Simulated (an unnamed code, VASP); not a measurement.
# TiB2 in two plane-wave programs, part 2 of 2

Wanted: the spread between two codes on one cell, functional and k mesh. The structure shown comes from an earlier run, which isn't shown and may have moved the atoms alone.

VASP 6.6.1 and the unnamed code.

So far: Starting point; the unnamed code: elastic constants, LDA.

## Step 3: VASP: elastic constants, LDA

Level of this step: LDA; plane waves and PAW (Ti_sv, B) (VASP).

The same cell, functional (in two slightly different forms), mesh and smearing now go to VASP, with its own data sets.

Lines of VASP's logs that name or quote its potential files are left out.

INCAR reads:

```
SYSTEM = TiB2
PREC = Accurate
ENCUT = 500
EDIFF = 1E-08
NELM = 120
ISMEAR = -1
SIGMA = 1
LREAL = .FALSE.
ALGO = Normal
GGA = CA
NBANDS = 15
LASPH = .TRUE.
LORBIT = 11
LWAVE = .FALSE.
LCHARG = .FALSE.
ISIF = 3
IBRION = 6
NFREE = 2
POTIM = 0.015
NSW = 1
GGA_COMPAT = .FALSE.
KPAR = 2
```

POSCAR reads:

```
TiB2
1.0
    3.0280859215      0.0000000000      0.0000000000
   -1.5140429607      2.6223993328      0.0000000000
    0.0000000000      0.0000000000      3.2774483498
Ti B
1 2
Direct
    0.0000000000      0.0000000000      0.0000000000
    0.3333333333      0.6666666667      0.5000000000
    0.6666666667      0.3333333333      0.5000000000
```

KPOINTS reads:

```
Automatic mesh
0
Gamma
15 15 12
0 0 0
```

Potentials, in the order of the species: Ti_sv and B (LDA family, release 64).

On the command line:

```console
$ mpirun -np 2 vasp_std
```

Numbers of over 12 decimals in the logs are rounded to 6 here.

Output:

```text
[banner, memory and clock lines left out]
running    2 mpi-ranks, on    1 nodes
 distrk:  each k-point on    1 cores,    2 groups
 distr:  one band on    1 cores,    1 groups

 POSCAR found type information on POSCAR TiB
 POSCAR found :  2 types and       3 ions
 LDA part: xc-table for (Slater(with rela. corr.)+CA(PZ))
 , standard interpolation
 POSCAR, INCAR and KPOINTS ok, starting setup
 FFT: planning ... GRIDC
 FFT: planning ... GRID_SOFT
 FFT: planning ... GRID
 WAVECAR not read
 entering main loop
       N       E                     dE             d eps       ncg     rms          rms(c)
DAV:   1     0.117572782430E+03    0.11757E+03   -0.89118E+03  5684   0.132E+03
DAV:   2    -0.255572695752E+02   -0.14313E+03   -0.13839E+03  6062   0.350E+02
DAV:   3    -0.330025530377E+02   -0.74453E+01   -0.73176E+01  8273   0.772E+01
DAV:   4    -0.332051539919E+02   -0.20260E+00   -0.20230E+00  7032   0.112E+01
DAV:   5    -0.332097938779E+02   -0.46399E-02   -0.46386E-02  8270   0.149E+00    0.154E+01
DAV:   6    -0.284738793550E+02    0.47359E+01   -0.24870E+01  8016   0.512E+01    0.444E+00
DAV:   7    -0.283062784069E+02    0.16760E+00   -0.22085E+00  6515   0.182E+01    0.357E+00
DAV:   8    -0.282937015650E+02    0.12577E-01   -0.16636E-01  9047   0.357E+00    0.109E+00
DAV:   9    -0.282896097600E+02    0.40918E-02   -0.70449E-02  7322   0.346E+00    0.433E-01
DAV:  10    -0.282880990002E+02    0.15108E-02   -0.62679E-03  7819   0.941E-01    0.564E-02
DAV:  11    -0.282881280371E+02   -0.29037E-04   -0.59675E-04  8019   0.258E-01    0.479E-02
DAV:  12    -0.282881138510E+02    0.14186E-04   -0.98416E-05  6444   0.130E-01    0.656E-03
DAV:  13    -0.282881122761E+02    0.15749E-05   -0.61303E-06  6847   0.327E-02    0.229E-03
DAV:  14    -0.282881123390E+02   -0.62935E-07   -0.31514E-07  6937   0.506E-03    0.854E-04
DAV:  15    -0.282881123188E+02    0.20224E-07   -0.44298E-08  6990   0.147E-03    0.346E-04
DAV:  16    -0.282881123219E+02   -0.30363E-08   -0.51922E-09  3564   0.486E-04
   1 F= -.28288112E+02 E0= -.26545540E+02  d E =-.348515E+01
[... from here on, the cycles between the ionic steps are left out ...]
   2 F= -.28279373E+02 E0= -.26508212E+02  d E =-.354232E+01
   3 F= -.28276387E+02 E0= -.26560679E+02  d E =-.343142E+01
  13 F= -.28284503E+02 E0= -.26541384E+02  d E =-.348624E+01
  14 F= -.28286946E+02 E0= -.26544200E+02  d E =-.348549E+01
  15 F= -.28286946E+02 E0= -.26544197E+02  d E =-.348550E+01
  16 F= -.28286750E+02 E0= -.26544240E+02  d E =-.348502E+01
  17 F= -.28286750E+02 E0= -.26544240E+02  d E =-.348502E+01
  18 F= -.28286206E+02 E0= -.26543514E+02  d E =-.348538E+01
  19 F= -.28286206E+02 E0= -.26543515E+02  d E =-.348538E+01
  20 F= -.28287052E+02 E0= -.26544500E+02  d E =-.348511E+01
 Finite differences progress:
  Degree of freedom:  10/ 10
  Displacement:        1/  2
  Total:              19/ 20
 bond charge predicted
       N       E                     dE             d eps       ncg     rms          rms(c)
DAV:   1    -0.282885954348E+02   -0.15430E-02   -0.65610E-01  8520   0.449E+00    0.189E-01
DAV:   2    -0.282874018937E+02    0.11935E-02   -0.69306E-03 10711   0.713E-01    0.919E-02
DAV:   3    -0.282870477332E+02    0.35416E-03   -0.10262E-03 10592   0.208E-01    0.184E-02
DAV:   4    -0.282870522908E+02   -0.45577E-05   -0.10685E-04 10186   0.109E-01    0.652E-03
DAV:   5    -0.282870524258E+02   -0.13494E-06   -0.23848E-06 11039   0.139E-02    0.245E-03
DAV:   6    -0.282870524401E+02   -0.14277E-07   -0.20426E-07 10347   0.467E-03    0.112E-03
DAV:   7    -0.282870524462E+02   -0.61318E-08   -0.36009E-08  8000   0.197E-03
  21 F= -.28287052E+02 E0= -.26544500E+02  d E =-.348511E+01
 Finite differences progress:
  Degree of freedom:  10/ 10
  Displacement:        2/  2
  Total:              20/ 20
```

From OUTCAR (step 3):

```text
ion  position               nearest neighbor table
   1  0.000  0.000  0.000-   2 2.40   3 2.40   2 2.40   3 2.40   2 2.40   2 2.40   3 2.40   3 2.40
                             3 2.40   3 2.40   2 2.40   2 2.40
   2  0.333  0.667  0.500-   3 1.75   3 1.75   3 1.75   1 2.40   1 2.40   1 2.40   1 2.40   1 2.40
                             1 2.40
   3  0.667  0.333  0.500-   2 1.75   2 1.75   2 1.75   1 2.40   1 2.40   1 2.40   1 2.40   1 2.40
                             1 2.40

  LATTYP: Found a hexagonal cell.
 ALAT       =     3.0280859215
 C/A-ratio  =     1.0823498523

 Subroutine GETGRP returns: Found 24 space group operations
 (whereof 24 operations were pure point group operations)

The static configuration has the point symmetry D_6h.

 Found    189 irreducible k-points:

   k-points           NKPTS =    189   k-points in BZ     NKDIM =    189   number of bands    NBANDS=     15

   dimension x,y,z NGX =    24 NGY =   24 NGZ =   24
   dimension x,y,z NGXF=    48 NGYF=   48 NGZF=   48

   ENCUT  =  500.0 eV  36.75 Ry    6.06 a.u.   5.52  5.52  5.98*2*pi/ulx,y,z

   NELECT =      18.0000    total number of electrons

 k-points in reciprocal lattice and weights: Automatic mesh
   0.00000000  0.00000000  0.00000000       0.000
   0.06666667  0.00000000  0.00000000       0.002
   0.13333333  0.00000000  0.00000000       0.002
   0.20000000  0.00000000  0.00000000       0.002
   0.26666667  0.00000000  0.00000000       0.002
   0.33333333  0.00000000  0.00000000       0.002
   0.40000000  0.00000000  0.00000000       0.002
   0.46666667  0.00000000  0.00000000       0.002
   0.06666667  0.06666667  0.00000000       0.002
[...]
14      15.6337      0.00499
    ...

 k-point     2 :       0.0667    0.0000    0.0000
  band No.  band energies     occupation
    ...
      5      -3.4036      2.00000
      6       7.1137      1.85238
      7       7.2557      1.83173
      8       7.3436      1.81768
      9       7.8743      1.70864
     10      11.9344      0.18371
     11      12.0942      0.15873
     12      13.1220      0.05984
     13      13.1847      0.05631
     14      15.9560      0.00362
    ...

 k-point     3 :       0.1333    0.0000    0.0000
  band No.  band energies     occupation
    ...
      5      -3.1514      1.99999
      6       6.4357      1.92223
      7       7.1158      1.85208
      8       7.2743      1.82885
      9       8.0026      1.67523
     10      11.8587      0.19674
     11      12.4384      0.11517
     12      12.5304      0.10558
     13      12.7689      0.08412
     14      16.4569      0.00219
    ...

 k-point     4 :       0.2000    0.0000    0.0000
  band No.  band energies     occupation
    ...
      5      -2.7411      1.99999
      6       5.4958      1.96888
      7       6.9471      1.87360
      8       7.1506      1.84725
      9       8.1286      1.63948
     10      11.7498      0.21691
     11      12.0813      0.16063
     12      12.5188      0.10675
     13      12.8853      0.07522
     14      16.7977      0.00156
    ...

  Total        0.0789083      0.0789083      0.0845369      0.0000000      0.0000000      0.0000000
  in kB        4.8576985      4.8576985      5.2042023      0.0000000      0.0000000      0.0000000
  external PRESSURE =       4.9731997 kB  Pullay stress =       0.0000000 kB

  energy-cutoff  :      500.00
  volume of cell :       26.03
      direct lattice vectors                 reciprocal lattice vectors
     3.028085922  0.000000000  0.000000000     0.330241620  0.190665088  0.000000000
    -1.514042961  2.622399333  0.000000000     0.000000000  0.381330176  0.000000000
     0.000000000  0.000000000  3.277448350     0.000000000  0.000000000  0.305115411

 POSITION                                       TOTAL-FORCE (eV/Angst)
 -----------------------------------------------------------------------------------
      0.00000      0.00000      0.00000        -0.000000      0.000000     -0.090638
     -0.00000      1.74827      1.62372         0.000000     -0.000000      0.141348
      1.51404      0.87413      1.63872         0.000000     -0.000000     -0.050710
 -----------------------------------------------------------------------------------
    total drift:                               -0.000000     -0.000000     -0.000079

  FREE ENERGIE OF THE ION-ELECTRON SYSTEM (eV)
  ---------------------------------------------------
  free  energy   TOTEN  =       -28.2870524462 eV

  energy  without entropy=      -24.8019472867  energy(sigma->0) =      -26.54449987

  SYMMETRIZED ELASTIC MODULI (kBar)
 Direction    XX          YY          ZZ          XY          YZ          ZX
 --------------------------------------------------------------------------------
 XX        5591.0759    717.1368    927.0532      0.0000     -0.0000     -0.0000
 YY         717.1368   5591.0759    927.0532      0.0000      0.0000      0.0000
 ZZ         927.0532    927.0532   3373.6374      0.0000      0.0000     -0.0000
 XY           0.0000      0.0000      0.0000   2436.9695      0.0000     -0.0000
 YZ          -0.0000      0.0000      0.0000     -0.0000   1975.1012      0.0000
 ZX          -0.0000      0.0000      0.0000     -0.0000      0.0000   1975.1013
 --------------------------------------------------------------------------------

 Eigenvectors and eigenvalues of the dynamical matrix
 ----------------------------------------------------

   1 f  =   25.479618 THz   160.093159 2PiTHz  849.908559 cm-1   105.375184 meV
             X         Y         Z           dx          dy          dz
      0.000000  0.000000  0.000000     0.000000    0.000000    0.000000
     -0.000000  1.748266  1.638724     0.665854    0.237989   -0.000000
      1.514043  0.874133  1.638724    -0.665854   -0.237989    0.000000

   2 f  =   25.479618 THz   160.093159 2PiTHz  849.908559 cm-1   105.375184 meV
             X         Y         Z           dx          dy          dz
      0.000000  0.000000  0.000000    -0.000000   -0.000000    0.000000
     -0.000000  1.748266  1.638724     0.237989   -0.665854    0.000000
      1.514043  0.874133  1.638724    -0.237989    0.665854   -0.000000

   3 f  =   17.012083 THz   106.890072 2PiTHz  567.462018 cm-1    70.356292 meV
             X         Y         Z           dx          dy          dz
      0.000000  0.000000  0.000000    -0.000000    0.000000   -0.000000
     -0.000000  1.748266  1.638724     0.000000   -0.000000   -0.707107
      1.514043  0.874133  1.638724     0.000000   -0.000000    0.707107

   4 f  =   14.084445 THz    88.495177 2PiTHz  469.806509 cm-1    58.248557 meV
             X         Y         Z           dx          dy          dz
      0.000000  0.000000  0.000000    -0.000000    0.000000    0.558043
     -0.000000  1.748266  1.638724     0.000000   -0.000000   -0.586766
      1.514043  0.874133  1.638724     0.000000   -0.000000   -0.586766

   5 f  =   13.039886 THz    81.932023 2PiTHz  434.963793 cm-1    53.928613 meV
             X         Y         Z           dx          dy          dz
      0.000000  0.000000  0.000000    -0.525255   -0.187734   -0.000000
     -0.000000  1.748266  1.638724     0.552645    0.197524    0.000000
      1.514043  0.874133  1.638724     0.552645    0.197524    0.000000

   6 f  =   13.039886 THz    81.932023 2PiTHz  434.963793 cm-1    53.928613 meV
             X         Y         Z           dx          dy          dz
      0.000000  0.000000  0.000000    -0.187734    0.525255   -0.000000
     -0.000000  1.748266  1.638724     0.197524   -0.552645    0.000000
      1.514043  0.874133  1.638724     0.197524   -0.552645    0.000000

   7 f/i=    0.000531 THz     0.003334 2PiTHz    0.017700 cm-1     0.002194 meV
             X         Y         Z           dx          dy          dz
      0.000000  0.000000  0.000000    -0.764699    0.322644   -0.000000
     -0.000000  1.748266  1.638724    -0.363400    0.153326   -0.000000
      1.514043  0.874133  1.638724    -0.363400    0.153326   -0.000000

   8 f/i=    0.000531 THz     0.003334 2PiTHz    0.017700 cm-1     0.002194 meV
             X         Y         Z           dx          dy          dz
      0.000000  0.000000  0.000000    -0.322644   -0.764699   -0.000000
     -0.000000  1.748266  1.638724    -0.153326   -0.363400   -0.000000
      1.514043  0.874133  1.638724    -0.153326   -0.363400   -0.000000

   9 f/i=    0.004755 THz     0.029877 2PiTHz    0.158610 cm-1     0.019665 meV
             X         Y         Z           dx          dy          dz
      0.000000  0.000000  0.000000    -0.000000   -0.000000    0.829812
     -0.000000  1.748266  1.638724    -0.000000   -0.000000    0.394596
      1.514043  0.874133  1.638724    -0.000000   -0.000000    0.394596

 ELASTIC MODULI CONTR FROM IONIC RELAXATION (kBar)
 Direction    XX          YY          ZZ          XY          YZ          ZX
 --------------------------------------------------------------------------------
 XX         -38.8271     38.8271     -0.0000     -0.0000      0.0000      0.0000
 YY          38.8271    -38.8271     -0.0000     -0.0000      0.0000     -0.0000
 ZZ          -0.0000     -0.0000     -0.0000     -0.0000      0.0000     -0.0000
 XY          -0.0000     -0.0000     -0.0000    -38.8271      0.0000     -0.0000
 YZ           0.0000      0.0000      0.0000      0.0000      0.0000      0.0000
 ZX           0.0000     -0.0000     -0.0000     -0.0000      0.0000     -0.0000
 --------------------------------------------------------------------------------

 TOTAL ELASTIC MODULI (kBar)
 Direction    XX          YY          ZZ          XY          YZ          ZX
 --------------------------------------------------------------------------------
 XX        5552.2488    755.9639    927.0532      0.0000     -0.0000     -0.0000
 YY         755.9639   5552.2488    927.0532      0.0000      0.0000      0.0000
 ZZ         927.0532    927.0532   3373.6374      0.0000      0.0000     -0.0000
 XY           0.0000      0.0000      0.0000   2398.1425      0.0000     -0.0000
 YZ          -0.0000      0.0000      0.0000     -0.0000   1975.1012      0.0000
 ZX          -0.0000     -0.0000     -0.0000     -0.0000      0.0000   1975.1013
 --------------------------------------------------------------------------------

 total charge
# of ion       s       p       d       tot
------------------------------------------
    1        2.174   6.195   2.104  10.473
    2        0.686   1.320   0.000   2.006
    3        0.686   1.320   0.000   2.006
--------------------------------------------------
tot          3.546   8.835   2.104  14.484

[... 2 further parts left out ...]
```

CONTCAR:

```
TiB2
   1.00000000000000
     3.0280859215000002    0.0000000000000000    0.0000000000000000
    -1.5140429607000001    2.6223993328000001    0.0000000000000000
     0.0000000000000000    0.0000000000000000    3.2774483498000002
  Ti              B
     1     2
Direct
     0.0000000000000000    0.0000000000000000    0.0000000000000000
     0.3333333332999970    0.6666666667000030    0.4954232688362838
     0.6666666667000030    0.3333333332999970    0.5000000000000000
```

Levels, forces or a CONTCAR printed for this step are those of its last displaced cell, not of the structure at rest.

## Step 4: Comparison

Known differences besides the potentials themselves: the two LDA forms differ slightly; the cutoff is 420 eV in the unnamed code and 500 eV in VASP; VASP's log shows a relativistic correction to its local exchange, the unnamed code's none; VASP takes each elastic constant from one size of strain, the unnamed code from those that its log lists. Total energies have different zeros and are not compared.

The two programs side by side:

```
 quantity  unnamed  VASP  difference
C11 (GPa)   553.5  555.2     -0.31 %
C22 (GPa)   553.5  555.2     -0.31 %
C33 (GPa)   336.1  337.4     -0.36 %
C12 (GPa)    74.5   75.6     -1.39 %
C13 (GPa)    91.6   92.7     -1.23 %
C23 (GPa)    91.6   92.7     -1.23 %
C44 (GPa)   196.5  197.5     -0.52 %
C55 (GPa)   196.5  197.5     -0.52 %
C66 (GPa)   239.5  239.8     -0.14 %
```

## Step 5: Summary of results

```json
{
 "difference in C12 (elastic constants, LDA)": "-1.4 %"
}
```

The difference in C12 is -1.4 % (elastic constants, LDA), within the 5 % picked in this series as the mark of a large difference. Such differences can come from data sets, numerical settings and the points named under the comparisons, not from the functional's error against experiment.

[Lines on the potential files, build, host, timing and source positions are cut from VASP's logs without a mark.]

[Logs are printed without paths, hosts, clocks, repeated set-up lines and the standing remarks that a program may print on its own settings, such as how far it seeks lower states.]

[Hosts, paths, dates, database ids (printed as entryN), source tags and the programs' standing remarks are cut or masked in the printed files.]

[VASP runs that did not converge can be left out without a line of their own.]
